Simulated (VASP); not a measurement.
## YSi2Ir2: structure and properties in VASP

What structure and properties does r2SCAN give YSi2Ir2, and how near are they to the measured ones? The steps: full relaxation (r2SCAN), density, ELF and potential (r2SCAN), band structure (r2SCAN), density of states (r2SCAN), electric field gradients (r2SCAN), independent-particle dielectric function (r2SCAN) and band structure (r2SCAN) with a changed input. The start is a computed cell from the Materials Project.

Method: r2SCAN; plane waves and PAW (Y_sv, Si, Ir), in VASP 6.6.1.

The experiments to compare with:

For YIr2Si2, ThCr2Si2-type (low-temperature polymorph) (annealed at 900 C and slowly cooled, 300 K), “Superconductivity in the YIr2Si2 and LaIr2Si2 Polymorphs” (2012, arxiv:1205.6667) gives, by powder XRD, Rietveld: lattice constant a 4.0483 ± 0.0002 Å.

Most raw output is cut from this account.

### Step 1. Set-up

Before any relaxation, the start is as follows. Symmetry: I4/mmm, No. 139, tetragonal system. The conventional cell has a = 4.068 Å, b = 4.068 Å, c = 9.926 Å, α = 90.00°, β = 90.00°, γ = 90.00°. Nearest to Y lie 10 Si at 3.12 to 3.75 Å and 8 Ir at 3.21 Å. Si has 4 Ir at 2.40 Å and 1 Si at 2.42 Å and 5 Y at 3.12 to 3.75 Å nearest. Nearest to Ir lie 4 Si at 2.40 Å and 4 Ir at 2.88 Å and 4 Y at 3.21 Å. Farther neighbours are not listed.

### Step 2. Full relaxation (r2SCAN)

Properties are meant for the cell that this level of theory prefers, so cell and atoms are relaxed first (ISIF = 3) until forces and stress are small; EDIFFG sets the threshold. r2SCAN adds the kinetic-energy density, costs more than a GGA and is run with LASPH.

Input file INCAR:

```
SYSTEM = YSi2Ir2
PREC = Accurate
ENCUT = 400
EDIFF = 1E-06
NELM = 100
ISMEAR = 1
SIGMA = 0.2
LREAL = .FALSE.
ALGO = Normal
METAGGA = R2SCAN
LASPH = .TRUE.
NBANDS = 24
LORBIT = 11
LWAVE = .FALSE.
LCHARG = .FALSE.
KPAR = 4
IBRION = 2
NSW = 60
ISIF = 3
EDIFFG = -0.01
```

Input file POSCAR:

```
YSi2Ir2
1.0
   -4.0681275848      0.0000000000      0.0000000000
    0.0000000000      4.0681275848      0.0000000000
    2.0340637924     -2.0340637924     -4.9628630930
Y Si Ir
1 2 2
Direct
    0.0000000000      0.0000000000      0.0000000000
    0.3780129400      0.3780129400      0.7560258800
    0.6219870600      0.6219870600      0.2439741200
    0.7500000000      0.2500000000      0.5000000000
    0.2500000000      0.7500000000      0.5000000000
```

Input file KPOINTS:

```
Automatic mesh
0
Gamma
7 7 7
0 0 0
```

PAW data sets: Y_sv, Si and Ir (PBE family, release 64).

Launch:

```
$ mpirun -np 4 vasp_std
```

The job ended after 2.2 min (4 MPI ranks of AMD EPYC 7R43, shared host; peak memory 0.82 GiB).

This run has no spin polarisation. Its electron count is odd, so without a moment it is a metal by construction. The PAW data sets were made with PBE, which is usual practice but a small mismatch for other functionals. The run keeps the 16 symmetry operations of its start, so it cannot find a distortion of lower symmetry.

Little changed from the start: no atom moved by 0.005 Å and no cell edge by 0.1 %.

This step gave:

| Item | Value |
| --- | --- |
| electrons | 37 |
| bands | 24 |
| irreducible k-points | 40 |
| symmetry operations | 16 |
| free energy (TOTEN) | -148.5020 eV |
| energy at zero smearing | -148.5003 eV |
| Fermi energy | 8.335 eV |
| pressure | -0.04752 GPa |
| metallic, judged on the points sampled | yes |
| SCF cycles over all ionic steps | 25 |

It ends with a largest force of 0.008 eV/Å and a pressure of -0.05 GPa.

### Step 3. Density, ELF and potential (r2SCAN)

The relaxed cell gets a fresh self-consistent run, on a basis set for its own volume, to fix the density and to check the remaining stress.

Edit INCAR of step 2 so:

```diff
@@ -14,7 +14,5 @@
 LWAVE = .FALSE.
-LCHARG = .FALSE.
-KPAR = 4
-IBRION = 2
-NSW = 60
-ISIF = 3
-EDIFFG = -0.01
+LCHARG = .TRUE.
+ISIF = 2
+LELF = .TRUE.
+LVHAR = .TRUE.
```

Input file POSCAR:

```
YSi2Ir2
1.0
   -4.0714736863      0.0000000000      0.0000000000
    0.0000000000      4.0714736863      0.0000000000
    2.0357368432     -2.0357368432     -4.9598065908
Y Si Ir
1 2 2
Direct
    0.0000000000      0.0000000000      0.0000000000
    0.3777502069      0.3777502069      0.7555004138
    0.6222497931      0.6222497931      0.2444995862
    0.7500000000      0.2500000000      0.5000000000
    0.2500000000      0.7500000000      0.5000000000
```

KPOINTS is that of step 2.

Launch:

```
$ mpirun -np 4 vasp_std
```

It took 77 s on 4 MPI ranks; peak memory 0.49 GiB.

This step gave:

```yaml
scf_cycles: 15
pressure: -0.05188 GPa
```

Valence electrons inside each PAW sphere by angular momentum. Sphere charges, by row:

```csv
atom,s (e),p (e),d (e),f (e),tot (e)
Y1,2.156,6.36,0.932,0.047,9.495
Si2,0.724,0.94,0,0,1.664
Si3,0.724,0.94,0,0,1.664
Ir4,0.675,0.75,7.191,0,8.616
Ir5,0.675,0.75,7.191,0,8.616
```

ELF in the ac plane of the conventional cell at fractional y = 0.000, with atoms of Y and Si and Ir within 0.2 Å of it. It is the smooth field of the valence electrons, not physical close to the nuclei.

Ten even steps from '0' (0.02) to '9' (0.87), each cell a mean:
```
77751012102677
76521234321367
21113444442112
00134433343210
11233200133321
23332000013332
45553100024554
24665321246663
02676543457741
13576544457642
87765433345778
99864211234789
99864322235789
56665444456665
02576544457741
13676433456752
45664210135664
34443000014444
22333100023322
11234321233321
00123443443210
43212344431124
77631133211577
67751011102777
```
Columns run along a (4.1 Å), rows up along c (9.9 Å), edges of the conventional cell, whose origin can differ from the input's. Atoms in or near the plane, at fractional coordinates: Y at (0.00, 0.00), Si at (0.00, 0.62), Si at (0.00, 0.38), Ir at (0.50, 0.75), Ir at (0.50, 0.25).

Valence density in the ac plane of the conventional cell at fractional y = 0.000, with atoms of Y and Si and Ir within 0.2 Å of it. It is the smooth field of the valence electrons, not physical close to the nuclei.

Ten even steps from '_' (-0.1 e/Å³) to '@' (4.5 e/Å³), each cell a mean:
```
%%##==..______________::++%%
==--..________________..::--
____________________________
__________..........________
________..::------::..______
______..::--++++==--....____
____....::--==++==--::....__
__........::::--::::......__
____....................____
____________________________
....____________________....
....______________________..
....____________________....
____________________________
______..______________..____
____......................__
__......::--------::......__
______..::--++++==--::..____
______..::--==++==--..______
________..::::--::....______
____________......__________
....____________________....
**++::..______________..--++
@@%%==..______________::**@@
```
Columns run along a (4.1 Å), rows up along c (9.9 Å), edges of the conventional cell, whose origin can differ from the input's. Atoms in or near the plane, at fractional coordinates: Y at (0.00, 0.00), Si at (0.00, 0.62), Si at (0.00, 0.38), Ir at (0.50, 0.75), Ir at (0.50, 0.25).

Electrostatic potential energy in the ac plane of the conventional cell at fractional y = 0.000, with atoms of Y and Si and Ir within 0.2 Å of it. With pseudopotentials it is smooth inside the atoms' cores, unlike the true potential.

Values in eV, 24 rows by 14 columns, each cell a mean:
```
-25 -22 -18 -12  -5  -1   2   2   1  -2  -8 -15 -20 -24
-18 -16 -13  -8  -2   1   2   2   2   0  -4 -10 -15 -17
 -9  -7  -5  -2   0   0   0   0   0   0  -1  -3  -6  -8
 -1  -1   0   0  -3  -7 -12 -13 -10  -5  -1   0   0  -1
  2   2   1  -3 -13 -27 -38 -41 -34 -22  -8  -1   1   2
  1   1  -1  -6 -23 -40 -53 -56 -49 -34 -14  -3   0   1
 -9  -7  -5  -7 -20 -37 -49 -52 -45 -30 -13  -5  -5  -8
-53 -38 -16  -7 -10 -19 -28 -30 -25 -15  -8  -9 -24 -46
-77 -73 -40  -9  -3  -3  -5  -6  -4  -3  -5 -19 -56 -77
-77 -68 -35  -8  -1   1   2   2   2   1  -3 -16 -50 -75
-37 -25 -11  -3   1   2   2   2   2   2  -1  -6 -16 -31
 -7  -5  -2   0   2   2   2   2   2   2   1  -1  -3  -6
-13  -9  -4  -1   1   2   2   2   2   2   1  -2  -6 -11
-59 -44 -19  -5   0   2   2   2   2   1  -2  -9 -29 -53
-77 -73 -42  -9  -2   0   0   0   0   0  -4 -19 -57 -77
-76 -65 -32  -8  -5  -8 -12 -13 -10  -6  -5 -15 -47 -72
-29 -20  -9  -7 -14 -27 -38 -41 -34 -22 -10  -7 -13 -25
 -3  -3  -3  -7 -23 -40 -53 -56 -49 -34 -15  -4  -2  -3
  2   1   0  -5 -20 -37 -49 -52 -45 -30 -12  -2   1   2
  1   1   1  -2  -8 -19 -28 -30 -25 -14  -5   0   1   1
 -4  -3  -1   0  -1  -3  -5  -6  -4  -2  -1  -1  -2  -3
-13 -11  -8  -4  -1   1   2   2   1   0  -2  -6  -9 -12
-21 -19 -15 -10  -4   0   2   2   1  -1  -6 -12 -17 -20
-26 -24 -19 -13  -6  -1   1   2   1  -3  -9 -16 -21 -25
```
Columns run along a (4.1 Å; values clipped at the 3rd and 97th percentile), rows up along c (9.9 Å), edges of the conventional cell, whose origin can differ from the input's. Atoms in or near the plane, at fractional coordinates: Y at (0.00, 0.00), Si at (0.00, 0.62), Si at (0.00, 0.38), Ir at (0.50, 0.75), Ir at (0.50, 0.25).

In this run the pressure is -0.05 GPa, small enough to go on; single stress components reach 0.06 GPa.

### Step 4. Band structure (r2SCAN)

Levels along the symmetry lines show where the bands peak and cross; KPOINTS_OPT computes them in the converged potential.

Edit INCAR of step 3 so:

```diff
@@ -11,8 +11,6 @@
 LASPH = .TRUE.
-NBANDS = 24
+NBANDS = 33
 LORBIT = 11
 LWAVE = .FALSE.
-LCHARG = .TRUE.
-ISIF = 2
-LELF = .TRUE.
-LVHAR = .TRUE.
+LCHARG = .FALSE.
+KPAR = 4
```

POSCAR is that of step 3.

KPOINTS is that of step 3.

Input file KPOINTS_OPT:

```
Line mode
16
Line-mode
Reciprocal
  0.00000000   0.00000000   0.00000000 GAMMA
 -0.50000000   0.50000000   0.00000000 X

 -0.50000000   0.50000000   0.00000000 X
 -0.41576670   0.58423330  -0.08423330 Y

 -0.41576670   0.58423330  -0.08423330 Y
  0.00000000   0.58423330  -0.29211665 S

  0.00000000   0.58423330  -0.29211665 S
  0.00000000   0.00000000   0.00000000 GAMMA

  0.00000000   0.00000000   0.00000000 GAMMA
  0.00000000   0.00000000   0.50000000 Z

  0.00000000   0.00000000   0.50000000 Z
  0.00000000   0.41576670   0.29211665 S1

  0.00000000   0.41576670   0.29211665 S1
  0.00000000   0.50000000   0.00000000 N

  0.00000000   0.50000000   0.00000000 N
 -0.50000000   0.50000000   0.25000000 P

 -0.50000000   0.50000000   0.25000000 P
 -0.41576670   0.41576670   0.50000000 Y1

 -0.41576670   0.41576670   0.50000000 Y1
  0.00000000   0.00000000   0.50000000 Z

 -0.50000000   0.50000000   0.00000000 X
 -0.50000000   0.50000000   0.25000000 P
```

Launch:

```
$ mpirun -np 4 vasp_std
```

Run time: 4.1 min. Hardware: 4 MPI ranks; peak memory 0.93 GiB.

Spin-orbit coupling is off here; it can split and shift levels that hold much weight on Y and Ir by tenths of an eV or more. The cell is typed on its shortest vectors, so the axes of tensors and the coordinates of k-points follow the printed cell and not the standard setting.

Numbers from this step:

| Item | Value |
| --- | --- |
| SCF cycles | 14 |
| bands | 33 |
| pressure | -0.05843 GPa |

The electronic bands at the labelled points (eV, zero at the Fermi level; # counts the bands kept in this run):

```
          point    #11    #12    #13    #14   #15   #16   #17   #18
              Γ  -1.29  -1.23  -1.23  -0.61  0.73  2.38  2.38  2.89
0.47 of the way  -2.13  -2.06  -1.63  -1.00  0.47  1.20  3.77  4.06
              X  -2.14  -1.97  -1.90  -1.67  1.03  1.26  3.73  3.94
0.53 of the way  -2.25  -1.99  -1.98  -1.27  1.03  1.28  3.76  3.92
              Y  -2.57  -2.00  -1.69  -0.82  1.03  1.33  3.83  3.85
0.53 of the way  -2.88  -2.30  -0.94   0.34  1.14  2.10  3.22  3.48
              S  -3.00  -2.98  -0.21   0.16  0.83  2.74  2.92  3.54
0.53 of the way  -2.28  -2.24  -1.35  -0.80  0.67  1.42  2.39  4.83
              Γ  -1.29  -1.23  -1.23  -0.61  0.73  2.38  2.38  2.89
0.53 of the way  -1.20  -0.96  -0.96   0.73  0.87  2.63  3.31  3.31
              Z  -0.67  -0.67  -0.23   0.73  1.92  2.43  3.83  3.83
0.47 of the way  -1.78  -1.43   0.59   0.63  2.24  2.44  2.74  2.91
             S1  -3.00  -2.98  -0.21   0.16  0.83  2.74  2.92  3.54
0.47 of the way  -3.14  -2.86  -0.89   0.07  1.19  2.73  2.95  3.72
              N  -3.29  -2.53  -1.53  -0.02  1.91  2.31  3.19  3.81
0.47 of the way  -2.60  -2.58  -1.47  -0.46  1.51  1.67  2.78  3.79
              P  -1.95  -1.95  -1.95  -1.93  1.17  1.17  3.30  4.39
0.47 of the way  -2.22  -2.00  -1.97  -1.44  1.09  1.25  3.40  4.29
             Y1  -2.57  -2.00  -1.69  -0.82  1.03  1.33  3.83  3.85
0.47 of the way  -2.28  -2.08   0.57   1.02  1.61  2.37  2.56  2.97
              Z  -0.67  -0.67  -0.23   0.73  1.92  2.43  3.83  3.83
      jump to X  -2.14  -1.97  -1.90  -1.67  1.03  1.26  3.73  3.94
0.47 of the way  -2.10  -1.97  -1.91  -1.75  1.07  1.24  3.46  4.21
              P  -1.95  -1.95  -1.95  -1.93  1.17  1.17  3.30  4.39
```

Of the projections kept (Y, Si, Ir), the largest for each band there, as a share of the weight inside these atoms' spheres; weight between the spheres isn't counted:

```
point      #11      #12      #13      #14      #15      #16      #17     #18
    Γ  Ir 0.97  Ir 0.63  Ir 0.63   Y 0.71  Ir 1.00  Ir 0.48  Ir 0.48  Y 0.96
    X  Ir 0.68  Ir 0.99  Ir 1.00  Ir 0.46  Ir 0.91  Ir 0.93  Si 0.62  Y 0.99
    Y  Ir 0.89  Ir 0.99  Ir 0.69  Ir 0.67  Ir 0.91  Ir 0.85  Si 0.52  Y 0.94
    S  Ir 0.97  Ir 0.98  Ir 0.64  Ir 0.51  Ir 0.62   Y 0.60   Y 0.67  Y 0.84
    Γ  Ir 0.97  Ir 0.63  Ir 0.63   Y 0.71  Ir 1.00  Ir 0.48  Ir 0.48  Y 0.96
    Z  Ir 0.77  Ir 0.77   Y 0.41  Ir 1.00  Ir 0.64   Y 1.00   Y 0.84  Y 0.84
```

There is no gap at this level.

### Step 5. Density of states (r2SCAN)

A density of states needs more k-points than a total energy, and tetrahedra (ISMEAR = -5) or a smearing that fits the mesh; LORBIT projects the states on the PAW spheres. The mesh is finer than in the run before.

Edit INCAR of step 4 so:

```diff
@@ -5,3 +5,3 @@
 NELM = 100
-ISMEAR = 1
+ISMEAR = -5
 SIGMA = 0.2
@@ -16 +16,2 @@
 KPAR = 4
+NEDOS = 2001
```

POSCAR is that of step 4.

Input file KPOINTS:

```
Automatic mesh
0
Gamma
11 11 11
0 0 0
```

Launch:

```
$ mpirun -np 4 vasp_std
```

It took 4.5 min on 4 MPI ranks; peak memory 1.3 GiB.

With tetrahedra the forces and stress of a metal are not exact derivatives of the energy.

This step gave:

```yaml
scf_cycles: 16
irreducible_k_points: 126
free_energy_toten: -148.5147 eV
fermi_energy: 8.346 eV
pressure: -0.06727 GPa
dos_at_the_fermi_level_one_point_of_the_energy_grid: 2.271 states/eV/cell
```

The density of states has structure finer than the step of the table below, so its rows give means over 1 eV, whole bins alone (the curve runs from -12.0 to 4.81 eV). Peaks (eV: height): total -4.4: 7.95, -3.7: 5.64, -3.1: 5.53, -2.7: 5.61; Ir d -4.4: 4.61, -3.1: 3.59, -2.7: 4.11, -2.1: 3.59; Y d 2.2: 0.800, 4.4: 2.29; Ir p -4.4: 0.482, -3.7: 0.292, -2.1: 0.291, -1.4: 0.331; Si p -6.1: 0.469, -5.5: 0.571, -4.5: 0.606, -3.7: 0.332.

States under -12.0 eV and over 4.8 eV are left out. The density of states by energy, zero at the Fermi level; means over each step; 7 of 9 lines; values in states/eV/cell:

```
energy (eV)   total    Ir d      Y d     Ir p     Si p      Y p     Ir s
        -11    1.26  0.0847  0.00829   0.0574  0.00959   0.0318    0.193
        -10    1.02   0.137   0.0166   0.0611   0.0188   0.0133    0.100
         -9    1.32   0.294   0.0162    0.113   0.0444  0.00388    0.128
         -8  0.0679  0.0181   3.9e-4  0.00675  0.00228   9.8e-5  0.00318
         -7    2.08   0.700   0.0331   0.0437    0.252   0.0314    0.337
         -6    2.70    1.30   0.0420   0.0860    0.312   0.0424    0.175
         -5    4.65    2.65    0.108    0.176    0.441   0.0830    0.123
         -4    4.79    2.81    0.120    0.272    0.323    0.103   0.0648
         -3    4.71    3.14    0.119    0.224    0.220   0.0647   0.0508
         -2    3.20    2.13    0.114    0.202    0.110   0.0554   0.0202
         -1    2.13   0.861    0.250    0.187   0.0956   0.0635   0.0333
          0    1.43   0.467    0.239    0.110   0.0841   0.0383   0.0181
          1    2.67    1.32    0.401    0.117    0.157   0.0397   0.0531
          2    1.65   0.468    0.508   0.0980   0.0837   0.0153   0.0287
          3    2.36   0.331    0.906   0.0933   0.0927   0.0286    0.102
          4    3.59   0.384     1.74    0.111    0.150   0.0612    0.125
```

The finer mesh and the other smearing move the Fermi level by +0.01 eV from the 7×7×7 run, a small shift, which tests the Fermi level alone. Of the states within 0.3 eV of the Fermi level, the largest shares in the PAW spheres are Ir d 32 %, Y d 17 % and Ir p 8 %. The rest lies in smaller channels or between the spheres.

### Step 6. Electric field gradients (r2SCAN)

Field gradients probe how far the charge around each nucleus departs from cubic symmetry; LASPH keeps the non-spherical terms inside the spheres.

Input file INCAR:

```
SYSTEM = YSi2Ir2
PREC = Accurate
ENCUT = 400
EDIFF = 1E-07
NELM = 100
ISMEAR = 1
SIGMA = 0.2
LREAL = .FALSE.
ALGO = Normal
METAGGA = R2SCAN
LASPH = .TRUE.
NBANDS = 24
LORBIT = 11
LWAVE = .FALSE.
LCHARG = .FALSE.
KPAR = 4
LEFG = .TRUE.
```

POSCAR is that of step 5.

Input file KPOINTS:

```
Automatic mesh
0
Gamma
7 7 7
0 0 0
```

Launch:

```
$ mpirun -np 4 vasp_std
```

Run time: 78 s. Hardware: 4 MPI ranks; peak memory 0.75 GiB.

This step gave:

```
SCF cycles           : 17
bands                : 24
irreducible k-points : 40
free energy (TOTEN)  : -148.5020 eV
Fermi energy         : 8.335 eV
pressure             : -0.04881 GPa
```

Electric field gradients, by row:

```csv
atom,Vxx (V/Å²),Vyy (V/Å²),Vzz (V/Å²),asymmetry
Y1,19.1,19.1,-38.2,0
Si2,-0.984,-0.984,1.969,0
Si3,-0.984,-0.984,1.969,0
Ir4,-10.78,-10.78,21.57,0
Ir5,-10.78,-10.78,21.57,0
```

The largest gradient, -38.20 V/Å², sits on Y1; the stable nuclei of Y have no quadrupole moment in their ground state, so NMR and NQR don't see it.

### Step 7. Independent-particle dielectric function (r2SCAN)

LOPTICS sums transitions from filled to empty bands. The mesh is finer than in the run before. NBANDS is raised for it.

Input file INCAR:

```
SYSTEM = YSi2Ir2
PREC = Accurate
ENCUT = 400
EDIFF = 1E-06
NELM = 100
ISMEAR = 1
SIGMA = 0.2
LREAL = .FALSE.
ALGO = Normal
METAGGA = R2SCAN
LASPH = .TRUE.
NBANDS = 58
LORBIT = 11
LWAVE = .FALSE.
LCHARG = .FALSE.
KPAR = 4
LOPTICS = .TRUE.
NEDOS = 1500
CSHIFT = 0.1
```

POSCAR is that of step 6.

Input file KPOINTS:

```
Automatic mesh
0
Gamma
11 11 11
0 0 0
```

Launch:

```
$ mpirun -np 4 vasp_std
```

The job ended after 6.2 min (4 MPI ranks; peak memory 3 GiB).

These are independent-particle spectra without excitons or local fields. Fine structure and low peaks depend on the mesh and on CSHIFT. The intraband (Drude) part is not in this spectrum.

This step gave:

```yaml
scf_cycles: 13
bands: 58
irreducible_k_points: 126
free_energy_toten: -148.5129 eV
energy_at_zero_smearing: -148.5111 eV
fermi_energy: 8.36 eV
pressure: -0.08594 GPa
```

The imaginary dielectric function has structure finer than the step of the table below, so its rows give means over 1 eV, whole bins alone (the curve runs from 0 to 25.0 eV). Peaks (eV: height): xx 0.3: 28.2; zz 0.8: 36.3, 4.9: 10.7.

Table of imaginary dielectric function by photon energy; means over each step:

```csv
photon energy (eV),xx,zz
1,17.9,29.6
2,16.4,9.99
3,13.7,6.09
4,10.1,7.68
5,8.89,9.98
6,8.37,9.14
7,6.75,7.50
8,7.55,6.68
9,6.00,5.78
10,4.81,4.76
11,3.94,3.62
12,2.74,2.83
13,2.19,1.90
14,1.96,1.37
15,1.81,1.31
16,1.36,1.26
17,1.03,1.02
18,0.856,1.01
19,0.773,0.921
20,0.587,0.935
21,0.498,0.633
22,0.404,0.502
23,0.413,0.504
24,0.678,0.624
```

Real dielectric function against photon energy:

```csv
photon energy (eV),xx,zz
0,59.2,36.5
1,21.1,15.0
2,10.7,2.83
3,3.18,4.94
4,2.79,7.96
5,2.47,4.26
6,1.01,1.69
7,0.800,0.860
8,0.784,-0.0628
9,-2.11,-1.21
10,-1.37,-1.63
11,-1.92,-1.52
12,-1.80,-1.80
13,-1.22,-1.46
14,-0.840,-0.904
15,-1.03,-0.522
16,-0.995,-0.397
17,-0.685,-0.167
18,-0.456,-0.149
19,-0.318,-0.0330
20,-0.166,-0.0634
21,-0.0143,-0.00808
22,0.200,0.202
23,0.481,0.418
24,0.600,0.643
```

[end of part 1 of 2]

[Lines on the potential files, build, host, timing and source positions are cut from VASP's logs without a mark.]

[Logs are printed without paths, hosts, clocks, repeated set-up lines and the standing remarks that a program may print on its own settings, such as how far it seeks lower states.]

[Hosts, paths, dates, database ids (printed as entryN), source tags and the programs' standing remarks are cut or masked in the printed files.]

[A measured line is paired with the nearest computed mode of its activity, which favours agreement.]

[In band tables of VASP the shares of atoms and orbitals are scaled to a sum of 1 inside the atoms' spheres.]
